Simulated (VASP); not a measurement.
ThH2: equation of state with PBE

Crystal: ThH2.

```
Th H
1.0
    -2.05000    2.05000    2.51500
     2.05000   -2.05000    2.51500
     2.05000    2.05000   -2.51500
Th H
1 2
Direct
  0.00000 0.00000 0.00000
  0.25000 0.75000 0.50000
  0.75000 0.25000 0.50000
```

* Program: VASP 6.6.1
* Task: equation of state
* Functional: PBE
* Potentials or basis: VASP PAW PBE potentials, release 64 (Th, H)
* Cutoff: 520 eV
* k mesh: 9 × 9 × 9
* Occupations: fermi-dirac, width 0.05 eV
* Spin: no spin polarisation

* Equilibrium volume: 13.58 Å³/atom
* Bulk modulus at fixed shape and positions: 95 GPa
* Pressure derivative of the bulk modulus: 3.8

Energy against volume, from the lowest point:
```
volume (Å³/atom)  energy (meV/atom)
          13.529               0.00
          13.811               1.02
          14.092               5.23
          14.374              12.33
          14.656              22.04
          14.938              34.13
```

All runs of the series together: 6.6 min on 1 thread of Intel(R) Xeon(R) Platinum 8488C (Sapphire Rapids), with other jobs on the host.

Caveat: the cell was scaled at fixed shape and fractional positions, which overstates the stiffness of a crystal with free parameters, most of all of layers and chains.
